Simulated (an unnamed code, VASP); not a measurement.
# Cross-check of CuAs2O4 (Trippkeite) between VASP and the unnamed code, part 2 of 2

Wanted: the spread between two codes on one cell, functional and k mesh. The cell is taken from a series of runs on this material, whose earlier steps may have relaxed, scaled, displaced or heated it; both programs get it as it stands.

VASP 6.6.1 and the unnamed code.

So far: The structure; the unnamed code: single point, PBEsol, DFT+U.

## 3. VASP: single point, PBEsol, DFT+U

Level of this step: PBEsol, DFT+U (Cu d 6 eV), spin-polarised from an antiferromagnetic start; plane waves and PAW (Cu, As, O) (VASP).

The same cell, functional, mesh and smearing now go to VASP, with its own data sets.

Lines of VASP's logs that name or quote its potential files are left out.

Contents of INCAR:

```
SYSTEM = CuAs2O4
PREC = Accurate
ENCUT = 520
EDIFF = 1E-06
NELM = 200
ISMEAR = -1
SIGMA = 0.02
LREAL = .FALSE.
ALGO = Normal
GGA = PS
NBANDS = 112
ISPIN = 2
MAGMOM = 0.67 -0.67 -0.67 0.67 -0 -0 -0 -0 -0 -0 -0 -0 -0.01 0.01 -0.01 0.01 0.01 -0.01 0.01 -0.01 0 0 0 0 0 0 0 0
LDAU = .TRUE.
LDAUTYPE = 2
LDAUL = 2 -1 -1
LDAUU = 6 0 0
LDAUJ = 0 0 0
LDAUPRINT = 1
LASPH = .TRUE.
LMAXMIX = 4
LORBIT = 11
LWAVE = .FALSE.
LCHARG = .FALSE.
ISIF = 2
GGA_COMPAT = .FALSE.
KPAR = 4
```

Contents of POSCAR:

```
CuAs2O4
1.0
    8.5920000000      0.0000000000      0.0000000000
    0.0000000000      8.5920000000      0.0000000000
    0.0000000000      0.0000000000      5.5730000000
Cu As O
4 8 16
Direct
    0.0000000000      0.5000000000      0.2500000000
    0.5000000000      0.0000000000      0.7500000000
    0.0000000000      0.5000000000      0.7500000000
    0.5000000000      0.0000000000      0.2500000000
    0.2008000000      0.1613000000      0.0000000000
    0.8387000000      0.2008000000      0.5000000000
    0.7992000000      0.8387000000      0.0000000000
    0.1613000000      0.7992000000      0.5000000000
    0.7008000000      0.3387000000      0.0000000000
    0.3387000000      0.2992000000      0.5000000000
    0.2992000000      0.6613000000      0.0000000000
    0.6613000000      0.7008000000      0.5000000000
    0.7034000000      0.2034000000      0.2500000000
    0.7966000000      0.7034000000      0.7500000000
    0.2966000000      0.7966000000      0.2500000000
    0.2034000000      0.2966000000      0.7500000000
    0.2966000000      0.7966000000      0.7500000000
    0.2034000000      0.2966000000      0.2500000000
    0.7034000000      0.2034000000      0.7500000000
    0.7966000000      0.7034000000      0.2500000000
    0.0971000000      0.6246000000      0.0000000000
    0.3754000000      0.0971000000      0.5000000000
    0.9029000000      0.3754000000      0.0000000000
    0.6246000000      0.9029000000      0.5000000000
    0.5971000000      0.8754000000      0.0000000000
    0.8754000000      0.4029000000      0.5000000000
    0.4029000000      0.1246000000      0.0000000000
    0.1246000000      0.5971000000      0.5000000000
```

Contents of KPOINTS:

```
Automatic mesh
0
Gamma
4 4 6
0 0 0
```

PAW data sets: Cu, As and O (PBE family, release 64).

Command:

```sh
mpirun -np 4 vasp_std
```

Numbers of over 12 decimals in the logs are rounded to 6 here.

The log of the run:

```text
[banner, memory and clock lines left out]
running    4 mpi-ranks, on    1 nodes
 distrk:  each k-point on    1 cores,    4 groups
 distr:  one band on    1 cores,    1 groups

 POSCAR found type information on POSCAR CuAsO
 POSCAR found :  3 types and      28 ions
|                                                                             |
|               ----> ADVICE to this user running VASP <----                  |
|                                                                             |
|     You have a (more or less) 'large supercell' and for larger cells it     |
|     might be more efficient to use real-space projection operators.         |
|     Therefore, try LREAL= Auto in the INCAR file.                           |
|     Mind: For very accurate calculation, you might also keep the            |
|     reciprocal projection scheme (i.e. LREAL=.FALSE.).                      |
|                                                                             |

|                                                                             |
|               ----> ADVICE to this user running VASP <----                  |
|                                                                             |
|     You enforced a specific xc type in the INCAR file but a different       |
|     [... a line on the potential file left out ...]
|     I HOPE YOU KNOW WHAT YOU ARE DOING!                                     |
|                                                                             |

 LDA part: xc-table for (Slater+PW92), standard interpolation
 POSCAR, INCAR and KPOINTS ok, starting setup
 FFT: planning ... GRIDC
 FFT: planning ... GRID_SOFT
 FFT: planning ... GRID
 WAVECAR not read
 entering main loop
       N       E                     dE             d eps       ncg     rms          rms(c)
DAV:   1     0.235825672386E+04    0.23583E+04   -0.77400E+04 10752   0.174E+03
DAV:   2     0.313646106516E+03   -0.20446E+04   -0.19145E+04 11904   0.476E+02
DAV:   3    -0.130492775211E+03   -0.44414E+03   -0.41910E+03 11824   0.231E+02
DAV:   4    -0.183757417997E+03   -0.53265E+02   -0.52447E+02 16368   0.834E+01
DAV:   5    -0.185359853838E+03   -0.16024E+01   -0.15930E+01 16840   0.177E+01    0.357E+01
DAV:   6    -0.160816952720E+03    0.24543E+02   -0.13775E+02 18024   0.124E+02    0.157E+01
DAV:   7    -0.164323596539E+03   -0.35066E+01   -0.27441E+01 16808   0.537E+01    0.953E+00
DAV:   8    -0.164487249644E+03   -0.16365E+00   -0.87767E+00 17872   0.477E+01    0.701E+00
DAV:   9    -0.164243933014E+03    0.24332E+00   -0.27995E+00 17248   0.287E+01    0.301E+00
DAV:  10    -0.164180740664E+03    0.63192E-01   -0.91683E-01 18576   0.100E+01    0.603E-01
DAV:  11    -0.164198929184E+03   -0.18189E-01   -0.15820E-01 15536   0.236E+00    0.508E-01
DAV:  12    -0.164201949731E+03   -0.30205E-02   -0.18894E-02 17248   0.176E+00    0.289E-01
DAV:  13    -0.164202225705E+03   -0.27597E-03   -0.55088E-03 16288   0.848E-01    0.144E-01
DAV:  14    -0.164202217045E+03    0.86600E-05   -0.13379E-03 17120   0.237E-01    0.800E-02
DAV:  15    -0.164202352927E+03   -0.13588E-03   -0.45359E-04 15984   0.131E-01    0.335E-02
DAV:  16    -0.164202366047E+03   -0.13120E-04   -0.62204E-05 15720   0.426E-02    0.165E-02
DAV:  17    -0.164202367585E+03   -0.15379E-05   -0.21092E-05 17928   0.572E-02    0.757E-03
DAV:  18    -0.164202368336E+03   -0.75121E-06   -0.57068E-06 11824   0.143E-02
   1 F= -.16420237E+03 E0= -.16420237E+03  d E =-.258335E-10  mag=    -0.0000
```

Parts of OUTCAR (step 3):

```text
ion  position               nearest neighbor table
   1  0.000  0.500  0.250-  21 1.95  23 1.95  26 1.95  28 1.95   3 2.79   3 2.79
   2  0.500  0.000  0.750-  22 1.95  24 1.95  25 1.95  27 1.95   4 2.79   4 2.79
   3  0.000  0.500  0.750-  21 1.95  23 1.95  26 1.95  28 1.95   1 2.79   1 2.79
   4  0.500  0.000  0.250-  22 1.95  24 1.95  25 1.95  27 1.95   2 2.79   2 2.79
   5  0.201  0.161  0.000-  27 1.76  18 1.81  16 1.81
   6  0.839  0.201  0.500-  26 1.76  19 1.81  13 1.81
   7  0.799  0.839  0.000-  25 1.76  20 1.81  14 1.81
   8  0.161  0.799  0.500-  28 1.76  17 1.81  15 1.81
   9  0.701  0.339  0.000-  23 1.76  19 1.81  13 1.81
  10  0.339  0.299  0.500-  22 1.76  18 1.81  16 1.81
  11  0.299  0.661  0.000-  21 1.76  17 1.81  15 1.81
  12  0.661  0.701  0.500-  24 1.76  20 1.81  14 1.81
  13  0.703  0.203  0.250-   6 1.81   9 1.81
  14  0.797  0.703  0.750-   7 1.81  12 1.81
  15  0.297  0.797  0.250-   8 1.81  11 1.81
  16  0.203  0.297  0.750-   5 1.81  10 1.81
  17  0.297  0.797  0.750-   8 1.81  11 1.81
  18  0.203  0.297  0.250-   5 1.81  10 1.81
  19  0.703  0.203  0.750-   6 1.81   9 1.81
  20  0.797  0.703  0.250-   7 1.81  12 1.81
  21  0.097  0.625  0.000-  11 1.76   3 1.95   1 1.95
  22  0.375  0.097  0.500-  10 1.76   4 1.95   2 1.95
  23  0.903  0.375  0.000-   9 1.76   3 1.95   1 1.95
  24  0.625  0.903  0.500-  12 1.76   4 1.95   2 1.95
  25  0.597  0.875  0.000-   7 1.76   4 1.95   2 1.95
  26  0.875  0.403  0.500-   6 1.76   3 1.95   1 1.95
  27  0.403  0.125  0.000-   5 1.76   4 1.95   2 1.95
  28  0.125  0.597  0.500-   8 1.76   3 1.95   1 1.95

  LATTYP: Found a simple tetragonal cell.
 ALAT       =     8.5920000000
 C/A-ratio  =     0.6486266294

 Subroutine GETGRP returns: Found 16 space group operations
 (whereof  4 operations were pure point group operations)

The static configuration has the point symmetry C_2h.
 The point group associated with its full space group is D_4h.

 Found     24 irreducible k-points:

   k-points           NKPTS =     24   k-points in BZ     NKDIM =     24   number of bands    NBANDS=    112

   dimension x,y,z NGX =    64 NGY =   64 NGZ =   42
   dimension x,y,z NGXF=   128 NGYF=  128 NGZF=   84

   ENCUT  =  520.0 eV  38.22 Ry    6.18 a.u.  15.98 15.98 10.36*2*pi/ulx,y,z

   NELECT =     180.0000    total number of electrons

 k-points in reciprocal lattice and weights: Automatic mesh
   0.00000000  0.00000000  0.00000000       0.010
   0.25000000  0.00000000  0.00000000       0.042
   0.50000000  0.00000000  0.00000000       0.021
   0.25000000  0.25000000  0.00000000       0.042
   0.50000000  0.25000000  0.00000000       0.042
   0.50000000  0.50000000  0.00000000       0.010
   0.00000000  0.00000000  0.16666667       0.021
   0.25000000  0.00000000  0.16666667       0.083
   0.50000000  0.00000000  0.16666667       0.042
[...]
0.50000000  0.25000000  0.50000000       0.042
   0.50000000  0.50000000  0.50000000       0.010

atom =   1  type =  1  l = 2

 onsite density matrix

spin component  1

  0.9834  0.0000  0.0015  0.0000 -0.0000
  0.0000  1.0047  0.0000  0.0299  0.0000
  0.0015  0.0000  0.9825 -0.0000 -0.0000
  0.0000  0.0299 -0.0000  1.0047 -0.0000
 -0.0000  0.0000 -0.0000 -0.0000  0.9764

spin component  2

  0.9816 -0.0000  0.0012 -0.0000  0.0000
 -0.0000  0.6442  0.0000 -0.3287 -0.0000
  0.0012  0.0000  0.9810  0.0000 -0.0000
 -0.0000 -0.3287  0.0000  0.6442  0.0000
  0.0000 -0.0000 -0.0000  0.0000  0.9748

 occupancies and eigenvectors

  o =  0.3156  v =  0.0000  0.0000  0.0000  0.0000  0.0000  0.0000  0.7071  0.0000  0.7071 -0.0000      0.0000  0.0000  0.0000  0.0000  0.0000  0.0000  0.0000  0.0000  0.0000  0.0000
  o =  0.9729  v =  0.0000  0.0000  0.0000  0.0000  0.0000  0.0000  0.7071 -0.0000 -0.7071 -0.0000      0.0000  0.0000  0.0000  0.0000  0.0000  0.0000  0.0000  0.0000  0.0000  0.0000
  o =  0.9747  v = -0.0000 -0.7071  0.0000  0.7071 -0.0000  0.0000  0.0000  0.0000  0.0000  0.0000      0.0000  0.0000  0.0000  0.0000  0.0000  0.0000  0.0000  0.0000  0.0000  0.0000
  o =  0.9748  v =  0.0000  0.0000  0.0000  0.0000  0.0000  0.0000 -0.0000  0.0000  0.0000 -1.0000      0.0000  0.0000  0.0000  0.0000  0.0000  0.0000  0.0000  0.0000  0.0000  0.0000
[...]
band No.  band energies     occupation
    ...
     86       1.4272      1.00000
     87       1.6860      1.00000
     88       1.6860      1.00000
     89       2.0933      1.00000
     90       2.0933      1.00000
     91       4.3235      0.00000
     92       4.3235      0.00000
     93       5.4599      0.00000
     94       5.4599      0.00000
     95       5.6612      0.00000
    ...

 k-point     6 :       0.5000    0.5000    0.0000
  band No.  band energies     occupation
    ...
     86       1.4299      1.00000
     87       1.6195      1.00000
     88       1.6195      1.00000
     89       2.1524      1.00000
     90       2.1524      1.00000
     91       4.3260      0.00000
     92       4.3260      0.00000
     93       5.5896      0.00000
     94       5.5896      0.00000
     95       5.6134      0.00000
    ...

 spin component 2
 k-point     1 :       0.0000    0.0000    0.0000
  band No.  band energies     occupation
    ...
     86       1.4345      1.00000
     87       1.7794      1.00000
     88       1.8506      1.00000
     89       1.9705      1.00000
     90       1.9705      1.00000
     91       4.3281      0.00000
     92       4.3281      0.00000
     93       5.1775      0.00000
     94       5.5086      0.00000
     95       5.5253      0.00000
    ...

 k-point     2 :       0.2500    0.0000    0.0000
  band No.  band energies     occupation
    ...
     86       1.4270      1.00000
     87       1.7881      1.00000
     88       1.8186      1.00000
     89       1.9707      1.00000
     90       2.0001      1.00000
     91       4.3238      0.00000
     92       4.3248      0.00000
     93       5.2491      0.00000
     94       5.4570      0.00000
     95       5.5696      0.00000
    ...

 k-point     3 :       0.5000    0.0000    0.0000
  band No.  band energies     occupation
    ...
     86       1.4201      1.00000
     87       1.7922      1.00000
     88       1.7922      1.00000
     89       1.9986      1.00000
     90       1.9986      1.00000
     91       4.3208      0.00000
     92       4.3208      0.00000
     93       5.3808      0.00000
     94       5.3808      0.00000
     95       5.6567      0.00000
    ...

 k-point     4 :       0.2500    0.2500    0.0000
  band No.  band energies     occupation
    ...
     86       1.4320      1.00000
     87       1.6873      1.00000
     88       1.7949      1.00000
     89       1.9919      1.00000
     90       2.0923      1.00000
     91       4.3220      0.00000
     92       4.3259      0.00000
     93       5.3232      0.00000
     94       5.5167      0.00000
     95       5.5569      0.00000
    ...

 k-point     5 :       0.5000    0.2500    0.0000
  band No.  band energies     occupation
    ...
     86       1.4272      1.00000
     87       1.6860      1.00000
     88       1.6860      1.00000
     89       2.0933      1.00000
     90       2.0933      1.00000
     91       4.3235      0.00000
     92       4.3235      0.00000
     93       5.4599      0.00000
     94       5.4599      0.00000
     95       5.6612      0.00000
    ...

  Total        4.8873511      4.8873511      4.5958141      0.0000000      0.0000000      0.0000000
  in kB       19.0329690     19.0329690     17.8976270      0.0000000      0.0000000      0.0000000
  external PRESSURE =      18.6545217 kB  Pullay stress =       0.0000000 kB

  energy-cutoff  :      520.00
  volume of cell :      411.41
      direct lattice vectors                 reciprocal lattice vectors
     8.592000000  0.000000000  0.000000000     0.116387337  0.000000000  0.000000000
     0.000000000  8.592000000  0.000000000     0.000000000  0.116387337  0.000000000
     0.000000000  0.000000000  5.573000000     0.000000000  0.000000000  0.179436569

 POSITION                                       TOTAL-FORCE (eV/Angst)
 -----------------------------------------------------------------------------------
      0.00000      4.29600      1.39325         0.000000     -0.000000     -0.000000
      4.29600      0.00000      4.17975         0.000000     -0.000000     -0.000000
      0.00000      4.29600      4.17975         0.000000     -0.000000     -0.000000
      4.29600      0.00000      1.39325         0.000000     -0.000000     -0.000000
      1.72527      1.38589      0.00000        -0.551179     -0.725338     -0.000000
      7.20611      1.72527      2.78650         0.725338     -0.551179     -0.000000
      6.86673      7.20611      0.00000         0.551179      0.725338      0.000000
      1.38589      6.86673      2.78650        -0.725338      0.551179      0.000000
      6.02127      2.91011      0.00000        -0.551179      0.725338     -0.000000
      2.91011      2.57073      2.78650         0.725338      0.551179      0.000000
      2.57073      5.68189      0.00000         0.551179     -0.725338      0.000000
      5.68189      6.02127      2.78650        -0.725338     -0.551179     -0.000000
      6.04361      1.74761      1.39325        -0.502751     -0.502751     -0.000000
      6.84439      6.04361      4.17975         0.502751     -0.502751     -0.000000
      2.54839      6.84439      1.39325         0.502751      0.502751     -0.000000
      1.74761      2.54839      4.17975        -0.502751      0.502751      0.000000
      2.54839      6.84439      4.17975         0.502751      0.502751     -0.000000
      1.74761      2.54839      1.39325        -0.502751      0.502751      0.000000
      6.04361      1.74761      4.17975        -0.502751     -0.502751     -0.000000
      6.84439      6.04361      1.39325         0.502751     -0.502751     -0.000000
      0.83428      5.36656      0.00000        -0.831384     -0.454448      0.000000
      3.22544      0.83428      2.78650         0.454448     -0.831384      0.000000
      7.75772      3.22544      0.00000         0.831384      0.454448      0.000000
      5.36656      7.75772      2.78650        -0.454448      0.831384      0.000000
      5.13028      7.52144      0.00000        -0.831384      0.454448     -0.000000
      7.52144      3.46172      2.78650         0.454448      0.831384      0.000000
      3.46172      1.07056      0.00000         0.831384     -0.454448     -0.000000
      1.07056      5.13028      2.78650        -0.454448     -0.831384     -0.000000
 -----------------------------------------------------------------------------------
    total drift:                               -0.000000      0.000000     -0.000000

  FREE ENERGIE OF THE ION-ELECTRON SYSTEM (eV)
  ---------------------------------------------------
  free  energy   TOTEN  =      -164.2023683362 eV

  energy  without entropy=     -164.2023683362  energy(sigma->0) =     -164.20236834

 total charge
# of ion       s       p       d       tot
------------------------------------------
    1        0.355   0.404   9.155   9.914
    2        0.355   0.404   9.155   9.914
    3        0.355   0.404   9.155   9.914
    4        0.355   0.404   9.155   9.914
    5        1.296   1.230   0.197   2.723
    6        1.296   1.230   0.197   2.723
    7        1.296   1.230   0.197   2.723
    8        1.296   1.230   0.197   2.723
    9        1.296   1.230   0.197   2.723
   10        1.296   1.230   0.197   2.723
   11        1.296   1.230   0.197   2.723
   12        1.296   1.230   0.197   2.723
   13        1.572   3.474   0.000   5.046
   14        1.572   3.474   0.000   5.046
   15        1.572   3.474   0.000   5.046
   16        1.572   3.474   0.000   5.046
   17        1.572   3.474   0.000   5.046
   18        1.572   3.474   0.000   5.046
   19        1.572   3.474   0.000   5.046
   20        1.572   3.474   0.000   5.046
   21        1.561   3.479   0.000   5.040
   22        1.561   3.479   0.000   5.040
   23        1.561   3.479   0.000   5.040
   24        1.561   3.479   0.000   5.040
   25        1.561   3.479   0.000   5.040
   26        1.561   3.479   0.000   5.040
   27        1.561   3.479   0.000   5.040
   28        1.561   3.479   0.000   5.040
--------------------------------------------------
tot         36.850  67.078  38.199 142.126

 magnetization (x)
# of ion       s       p       d       tot
------------------------------------------
    1       -0.001  -0.000   0.726   0.725
    2        0.001   0.000  -0.726  -0.725
    3        0.001   0.000  -0.726  -0.725
    4       -0.001  -0.000   0.726   0.725
    5        0.000   0.000   0.000   0.000
    6        0.000   0.000   0.000   0.000
    7        0.000   0.000   0.000   0.000
    8        0.000   0.000   0.000   0.000
    9        0.000   0.000   0.000   0.000
   10        0.000   0.000   0.000   0.000
   11        0.000   0.000   0.000   0.000
   12        0.000   0.000   0.000   0.000
   13       -0.000  -0.008   0.000  -0.009
   14        0.000   0.008   0.000   0.009
   15       -0.000  -0.008   0.000  -0.009
   16        0.000   0.008   0.000   0.009
   17        0.000   0.008   0.000   0.009
   18       -0.000  -0.008   0.000  -0.009
   19        0.000   0.008   0.000   0.009
   20       -0.000  -0.008   0.000  -0.009
   21        0.000   0.000   0.000   0.000
   22        0.000   0.000   0.000   0.000
   23        0.000   0.000   0.000   0.000
   24        0.000   0.000   0.000   0.000
   25        0.000   0.000   0.000   0.000
   26        0.000   0.000   0.000   0.000
   27        0.000   0.000   0.000   0.000
   28        0.000   0.000   0.000   0.000
--------------------------------------------------
tot          0.000   0.000   0.000   0.000
```

The magnetic state follows from one typed start and may not be the lowest.

## 4. Differences

Known differences besides the potentials themselves: VASP starts from the moments at which the unnamed code ended; U acts on the PAW sphere in VASP and on atomic orbitals in the unnamed code, so only states and trends compare; the data sets hold 292 valence electrons in the unnamed code (on its default PAW (the set named soft_2) files) and 180 in VASP; the cutoff is 420 eV in the unnamed code and 520 eV in VASP; the unnamed code makes its cores anew for this functional, VASP keeps those of its PBE data sets; site moments are counted in spheres of each program's own size. Total energies have different zeros and are not compared.

Both answers:

| quantity | unnamed code | VASP | difference |
| --- | --- | --- | --- |
| moment on Cu1 (μB) | 0.67 | 0.72 | -0.05 |
| moment on Cu2 (μB) | -0.67 | -0.72 | +0.05 |
| moment on Cu3 (μB) | -0.67 | -0.72 | +0.05 |
| moment on Cu4 (μB) | 0.67 | 0.72 | -0.05 |

## 5. Results

```yaml
difference_in_moment_on_cu1_single_point_pbesol_dft_u: -0.053 μB
```

**Reading.** The difference in moment on Cu1 is -0.053 μB (single point, PBEsol, DFT+U). The data sets hold unlike numbers of valence electrons (292 in the unnamed code and 180 in VASP), so part of the differences may come from the potentials. How closely two codes agree says nothing of how well the functional describes the real material.

[Lines on the potential files, build, host, timing and source positions are cut from VASP's logs without a mark.]

[Logs are printed without paths, hosts, clocks, repeated set-up lines and the standing remarks that a program may print on its own settings, such as how far it seeks lower states.]

[Hosts, paths, dates, database ids (printed as entryN), source tags and the programs' standing remarks are cut or masked in the printed files.]

[VASP runs that did not converge can be left out without a line of their own.]
